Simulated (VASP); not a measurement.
# In2Au (Fm-3m) in VASP: further runs

The runs below take In2Au through relaxation of the atoms, with r2SCAN.

All numbers are computed with VASP 6.6.1; they aren't measurements. Logs are shortened: lines on timing, memory, paths and dates and some standing lists are left out, and cuts for length are marked.

## Step 1: The cell of the first run

The structure is cubic, space group Fm-3m (No. 225). Conventional cell: a = 6.659 Å, b = 6.659 Å, c = 6.659 Å, α = 90.00°, β = 90.00°, γ = 90.00°. Within 3.8 Å of In (site symmetry -43m) lie 4 Au at 2.88 Å and 6 In at 3.33 Å. Au (site symmetry m-3m) has 8 In at 2.88 Å within 3.8 Å.

## Step 2: Relaxation of the atoms, r2SCAN

POSCAR

```
In2Au
1.0
    0.0000000000      3.3295457900      3.3295457900
    3.3295457900      0.0000000000      3.3295457900
    3.3295457900      3.3295457900      0.0000000000
In Au
2 1
Direct
    0.2500000000      0.2500000000      0.2500000000
    0.7500000000      0.7500000000      0.7500000000
    0.0000000000      0.0000000000      0.0000000000
```

INCAR.step1

```
SYSTEM = In2Au
ALGO = Normal ; EDIFF = 1E-4
ENCUT = 520 ; GGA = PE
ISMEAR = -1 ; LASPH = .True.
LCHARG = .False. ; LREAL = .False.
LWAVE = .True. ; NELM = 80
PREC = Accurate ; SIGMA = 0.1
```

INCAR.step2

```
SYSTEM = In2Au
ALGO = Normal ; EDIFF = 1E-6
EDIFFG = -0.01 ; ENCUT = 520
IBRION = 2 ; ISIF = 2
ISMEAR = -1 ; ISTART = 1
LASPH = .True. ; LCHARG = .False.
LMIXTAU = .True. ; LREAL = .False.
LWAVE = .False. ; METAGGA = R2SCAN
NELM = 80 ; NSW = 50
PREC = Accurate ; SIGMA = 0.1
```

KPOINTS

```
k-points
0
Gamma
  9 9 9
  0 0 0
```

Potentials or basis: VASP PAW PBE potentials, release 64 (In_d, Au).

On the command line:

```sh
$ cat potpaw_PBE.64/In_d/POTCAR potpaw_PBE.64/Au/POTCAR > POTCAR
$ cp INCAR.step1 INCAR
$ mpirun -np 1 vasp_std > vasp.out
$ cp INCAR.step2 INCAR
$ mpirun -np 1 vasp_std > vasp.out
```

OUTCAR:

```text
SYSTEM = In2Au
   EDIFF = 1E-6
   EDIFFG = -0.01
   ENCUT = 520
   IBRION = 2
   ISIF = 2
   ISMEAR = -1
   ISTART = 1
   LASPH = .True.
   LREAL = .False.
   METAGGA = R2SCAN
   NELM = 80
   NSW = 50
   PREC = Accurate

 ion  position               nearest neighbor table
   1  0.250  0.250  0.250-   3 2.88   3 2.88   3 2.88   3 2.88   2 3.33   2 3.33   2 3.33   2 3.33
                             2 3.33   2 3.33
   2  0.750  0.750  0.750-   3 2.88   3 2.88   3 2.88   3 2.88   1 3.33   1 3.33   1 3.33   1 3.33
                             1 3.33   1 3.33
   3  0.000  0.000  0.000-   2 2.88   2 2.88   2 2.88   1 2.88   1 2.88   1 2.88   2 2.88   1 2.88

  LATTYP: Found a face centered cubic cell.
 ALAT       =     6.6590915800

  Lattice vectors:

 A1 = (   0.0000000000,   3.3295457900,   3.3295457900)
 A2 = (   3.3295457900,   0.0000000000,   3.3295457900)
 A3 = (   3.3295457900,   3.3295457900,   0.0000000000)

Analysis of symmetry for initial positions (statically):
=====================================================================
 Subroutine PRICEL returns:
 Original cell was already a primitive cell.

 Routine SETGRP: Setting up the symmetry group for a
 face centered cubic supercell.

 Subroutine GETGRP returns: Found 48 space group operations
 (whereof 48 operations were pure point group operations)
 out of a pool of 48 trial point group operations.

The static configuration has the point symmetry O_h .

Analysis of symmetry for dynamics (positions and initial velocities):
=====================================================================
 Subroutine PRICEL returns:
 Original cell was already a primitive cell.

 Routine SETGRP: Setting up the symmetry group for a
 face centered cubic supercell.

 Subroutine GETGRP returns: Found 48 space group operations
 (whereof 48 operations were pure point group operations)
 out of a pool of 48 trial point group operations.

The dynamic configuration has the point symmetry O_h .

 Subroutine INISYM returns: Found 48 space group operations
 (whereof 48 operations are pure point group operations),
 and found     1 'primitive' translations

----------------------------------------------------------------------------------------

                                     Primitive cell

  volume of cell :      73.8219

  direct lattice vectors                    reciprocal lattice vectors
     0.000000000  3.329545790  3.329545790    -0.150170633  0.150170633  0.150170633
     3.329545790  0.000000000  3.329545790     0.150170633 -0.150170633  0.150170633
     3.329545790  3.329545790  0.000000000     0.150170633  0.150170633 -0.150170633

  length of vectors
     4.708688813  4.708688813  4.708688813     0.260103167  0.260103167  0.260103167

  position of ions in fractional coordinates (direct lattice)
     0.250000000  0.250000000  0.250000000
     0.750000000  0.750000000  0.750000000
     0.000000000  0.000000000  0.000000000

  ion indices of the primitive-cell ions
   primitive index   ion index
                 1           1
                 2           2
                 3           3

----------------------------------------------------------------------------------------

 KPOINTS: k-points

Automatic generation of k-mesh.
 Grid dimensions read from file:
 generate k-points for:    9    9    9

 Generating k-lattice:

  Cartesian coordinates                     Fractional coordinates (reciprocal lattice)
    -0.016685626  0.016685626  0.016685626     0.111111111  0.000000000  0.000000000
     0.016685626 -0.016685626  0.016685626     0.000000000  0.111111111  0.000000000
     0.016685626  0.016685626 -0.016685626     0.000000000  0.000000000  0.111111111

  Length of vectors
     0.028900352  0.028900352  0.028900352

  Shift w.r.t. Gamma in fractional coordinates (k-lattice)
     0.000000000  0.000000000  0.000000000

 Subroutine IBZKPT returns following result:
 ===========================================

 Found     35 irreducible k-points:

 Following reciprocal coordinates:
            Coordinates               Weight
  0.000000  0.000000  0.000000      1.000000
  0.111111  0.000000  0.000000      8.000000
  0.222222  0.000000  0.000000      8.000000
  0.333333  0.000000  0.000000      8.000000
  0.444444  0.000000  0.000000      8.000000
  0.111111  0.111111  0.000000      6.000000
[... 16 lines left out ...]
 -0.333333  0.333333  0.000000     12.000000
  0.444444  0.444444  0.000000      6.000000
 [... further k-points ...]
   k-points           NKPTS =     35   k-points in BZ     NKDIM =     35   number of bands    NBANDS=     22
   number of dos      NEDOS =    301   number of ions     NIONS =      3
   total plane-waves  NPLWV =  46656
   dimension x,y,z NGX =    36 NGY =   36 NGZ =   36
   dimension x,y,z NGXF=    72 NGYF=   72 NGZF=   72
   ions per type =               2   1
   NGX,Y,Z   is equivalent  to a cutoff of  12.71, 12.71, 12.71 a.u.
   NGXF,Y,Z  is equivalent  to a cutoff of  25.42, 25.42, 25.42 a.u.
 SYSTEM =  In2Au
   PREC   = accura    normal or accurate (medium, high low for compatibility)
   ISTART =      1    job   : 0-new  1-cont  2-samecut
   ICHARG =      0    charge: 1-file 2-atom 10-const
   ISPIN  =      1    spin polarized calculation?
   LNONCOLLINEAR =      F non collinear calculations
   LSORBIT =      F    spin-orbit coupling
   LASPH  =      T    aspherical Exc in radial PAW
   ENCUT  =  520.0 eV  38.22 Ry    6.18 a.u.   8.76  8.76  8.76*2*pi/ulx,y,z
   NELM   =     80;   NELMIN=  2; NELMDL=  0     # of ELM steps
   EDIFF  = 0.1E-05   stopping-criterion for ELM
   LREAL  =      F    real-space projection
   EDIFFG = -.1E-01   stopping-criterion for IOM
   NSW    =     50    number of steps for IOM
   IBRION =      2    ionic relax: 0-MD 1-quasi-New 2-CG
   NFREE  =      1    steps in history (QN), initial steepest desc. (CG)
   ISIF   =      2    stress and relaxation
   ISYM   =      2    0-nonsym 1-usesym 2-fastsym
   POTIM  = 0.5000    time-step for ionic-motion
   TEBEG  =    0.0;   TEEND  =   0.0 temperature during run
   PSTRESS=    0.0 pullay stress
   NELECT =      37.0000    total number of electrons
   NUPDOWN=      -1.0000    fix difference up-down
   EMIN   =  10.00;   EMAX   =-10.00  energy-range for DOS
   EFERMI =   0.00;   METHOD = LEGACY
   ISMEAR =    -1;   SIGMA  =   0.10  broadening in eV -4-tet -1-fermi 0-gaus
   EFERMI_NEDOS =   21; number of points for ismear=-14 and -15
   IALGO  =     38    algorithm
   IMIX   =      4    mixing-type and parameters
     AMIX     =   0.40;   BMIX     =  1.00
     AMIX_MAG =   1.60;   BMIX_MAG =  1.00
  volume/ion in A,a.u.               =      24.61       166.06
  Fermi-wavevector in a.u.,A,eV,Ry     =   1.300410  2.457419 23.008364  1.691067
  Thomas-Fermi vector in A             =   2.431611
   LORBIT       =      0    0 simple, 1 ext, 2 COOP (PROOUT), +10 PAW based schemes
   METAGGA = R2SCAN    functional components
   LHFCALC =     F    Hartree Fock is set to
   AEXX    =    0.0000 exact exchange contribution
   IVDW    =     0    specifies the selected vdW correction
   LEPSILON=     F    determine dielectric tensor
   LRPA    =     F    only Hartree local field effects (RPA)
 conjugate gradient relaxation of ions
 non-spin polarized calculation
  energy-cutoff  :      520.00
  volume of cell :       73.82
 maximum number of plane-waves:      2005
   NGX = 17   NGY = 17   NGZ = 17

 number of electron      37.0000015 magnetization

 Free energy of the ion-electron system (eV)
  ---------------------------------------------------
  ext. energy  EPLUGINS =         0.00000000
  ---------------------------------------------------
  free energy    TOTEN  =       -96.67856172 eV

  energy without entropy =      -96.64700826  energy(sigma->0) =      -96.66278499

 E-fermi :   7.2559     XC(G=0): -11.2050

 val. band max:        7.2320391300   @ k =   0.1111   0.1111   0.0000
 cond. band min:       7.2844849313   @ k =   0.3333   0.1111   0.0000
 fundamental gap:      0.0524458013
 Fermi energy:         7.2559319598

 k-point     1 :       0.0000    0.0000    0.0000
  band No.  band energies     occupation
      1      -8.1884      2.00000
      2      -8.1884      2.00000
      3      -8.0554      2.00000
      4      -8.0554      2.00000
      5      -8.0554      2.00000
      6      -7.8175      2.00000
[... 14 lines left out ...]
     21      10.8966      0.00000
     22      10.8966      0.00000

 k-point     2 :       0.1111    0.0000    0.0000
  band No.  band energies     occupation
      1      -8.1724      2.00000
      2      -8.1724      2.00000
      3      -8.0547      2.00000
      4      -8.0478      2.00000
      5      -8.0478      2.00000
      6      -7.8239      2.00000
[... 14 lines left out ...]
     21      10.9562      0.00000
     22      11.3255      0.00000

 k-point     3 :       0.2222    0.0000    0.0000
  band No.  band energies     occupation
      1      -8.1266      2.00000
      2      -8.1266      2.00000
      3      -8.0473      2.00000
      4      -8.0259      2.00000
      5      -8.0259      2.00000
      6      -7.8429      2.00000
[... 14 lines left out ...]
     21      10.9686      0.00000
     22      11.3484      0.00000
[... 476 lines left out ...]
 k-point    23 :      -0.3333    0.3333    0.0000
  band No.  band energies     occupation
      1      -8.0569      2.00000
      2      -8.0365      2.00000
      3      -8.0352      2.00000
      4      -7.9729      2.00000
      5      -7.9511      2.00000
      6      -7.9013      2.00000
[... 14 lines left out ...]
     21      12.7959      0.00000
     22      12.8780      0.00000

 k-point    24 :       0.4444    0.4444    0.0000
  band No.  band energies     occupation
      1      -8.1478      2.00000
      2      -8.1241      2.00000
      3      -8.0097      2.00000
      4      -7.9353      2.00000
      5      -7.9353      2.00000
      6      -7.9104      2.00000
[... 14 lines left out ...]
     21       9.7305      0.00000
     22      15.9174      0.00000

 [... further k-points ...]

------------------------ aborting loop because EDIFF is reached ----------------------------------------

  FORCE on cell =-STRESS in cart. coord.  units (eV):
  Direction    XX          YY          ZZ          XY          YZ          ZX
  --------------------------------------------------------------------------------------
  -------------------------------------------------------------------------------------
  Total       -1.0349133     -1.0349133     -1.0349133      0.0000000      0.0000000      0.0000000
  in kB      -22.4610261    -22.4610261    -22.4610261      0.0000000      0.0000000      0.0000000
  external PRESSURE =     -22.4610261 kB  Pullay stress =       0.0000000 kB

 VOLUME and BASIS-vectors are now :
 -----------------------------------------------------------------------------
  energy-cutoff  :      520.00
  volume of cell :       73.82
      direct lattice vectors                 reciprocal lattice vectors
     0.000000000  3.329545790  3.329545790    -0.150170633  0.150170633  0.150170633
     3.329545790  0.000000000  3.329545790     0.150170633 -0.150170633  0.150170633
     3.329545790  3.329545790  0.000000000     0.150170633  0.150170633 -0.150170633

 POSITION                                       TOTAL-FORCE (eV/Angst)
 -----------------------------------------------------------------------------------
      1.66477      1.66477      1.66477        -0.000000     -0.000000     -0.000000
      4.99432      4.99432      4.99432         0.000000      0.000000      0.000000
      0.00000      0.00000      0.00000        -0.000000      0.000000     -0.000000
 -----------------------------------------------------------------------------------
    total drift:                                0.000000      0.000000      0.000000

  FREE ENERGIE OF THE ION-ELECTRON SYSTEM (eV)
  ---------------------------------------------------
  free  energy   TOTEN  =       -96.6785617213 eV

  energy  without entropy=      -96.6470082615  energy(sigma->0) =      -96.66278499

 reached required accuracy - stopping structural energy minimisation
```

Wall time 4.6 min (1 thread of Oxide Virtual Turin-like, shared host); peak memory 0.22 GiB.

What came out:

```yaml
Free_energy: -96.6786 eV
Pressure_after_relaxing: -2.2 GPa
Band_gap_on_the_k_mesh: zero (an odd number of electrons rules out a gap without spin polarisation)
```

Final structure:
```xyz
3
Lattice="0.0000 3.3295 3.3295 3.3295 0.0000 3.3295 3.3295 3.3295 0.0000" Properties=species:S:1:pos:R:3 pbc="T T T"
In    1.6648    1.6648    1.6648
In    4.9943    4.9943    4.9943
Au    0.0000    0.0000    0.0000
```

Caveat: the relaxation stopped at its first step, so nothing moved; the PAW data sets were made with another functional, which shifts forces and pressure a little; spin-orbit coupling is left out, which moves the levels of the heavy elements.

## Step 3: Relaxation of the atoms, r2SCAN

This run uses another cell than the first one, of 25.08 Å³/atom.

POSCAR

```
In2Au
1.0
    0.0000000000      3.3507536600      3.3507536600
    3.3507536600      0.0000000000      3.3507536600
    3.3507536600      3.3507536600      0.0000000000
In Au
2 1
Direct
    0.2500000000      0.2500000000      0.2500000000
    0.7500000000      0.7500000000      0.7500000000
    0.0000000000      0.0000000000      0.0000000000
```

INCAR.step1

```
PREC = Accurate
ENCUT = 520
ISMEAR = -1
SIGMA = 0.1
LREAL = F
LASPH = T
NELM = 80
GGA = PE
ALGO = Normal
EDIFF = 1E-4
LWAVE = T
LCHARG = F
```

INCAR.step2

```
PREC = Accurate
ENCUT = 520
EDIFF = 1E-7
ISMEAR = -1
SIGMA = 0.1
LREAL = F
LASPH = T
NELM = 80
ALGO = Normal
ISIF = 2
LWAVE = F
LCHARG = F
METAGGA = R2SCAN
LMIXTAU = T
IBRION = 2
NSW = 50
EDIFFG = -0.01
ISTART = 1
```

KPOINTS

```
Automatic mesh
0
Gamma
  9 9 9
```

Potentials or basis: VASP PAW PBE potentials, release 64 (In_d, Au).

On the command line:

```sh
$ cat potpaw_PBE.64/In_d/POTCAR potpaw_PBE.64/Au/POTCAR > POTCAR
$ cp INCAR.step1 INCAR
$ mpirun -np 1 vasp_std > vasp.out
$ cp INCAR.step2 INCAR
$ mpirun -np 1 vasp_std > vasp.out
```

Run time: 5.8 min. Hardware: 1 thread of Oxide Virtual Turin-like, shared host; peak memory 0.22 GiB.

The run converged. Its results:

```yaml
Free_energy: -96.6551 eV
Pressure_after_relaxing: -3.2 GPa
Band_gap_on_the_k_mesh: zero (an odd number of electrons rules out a gap without spin polarisation)
```

Final structure:
```
In Au
1.0
     0.00000    3.35075    3.35075
     3.35075    0.00000    3.35075
     3.35075    3.35075    0.00000
In Au
2 1
Cartesian
  1.6754 1.6754 1.6754
  5.0261 5.0261 5.0261
  0.0000 0.0000 0.0000
```

Levels at points of the mesh, in eV from the Fermi level:
```csv
k point,band 16,band 17,band 18,band 19,band 20,band 21
"(0.00, 0.00, 0.00)",-4.81,0.07,2.95,2.95,2.95,3.62
```

Caveat: the relaxation stopped at its first step, so nothing moved; the PAW data sets were made with another functional, which shifts forces and pressure a little; spin-orbit coupling is left out, which moves the levels of the heavy elements.

The gap in the log of VASP goes by the Fermi energy; the results here count the filled bands.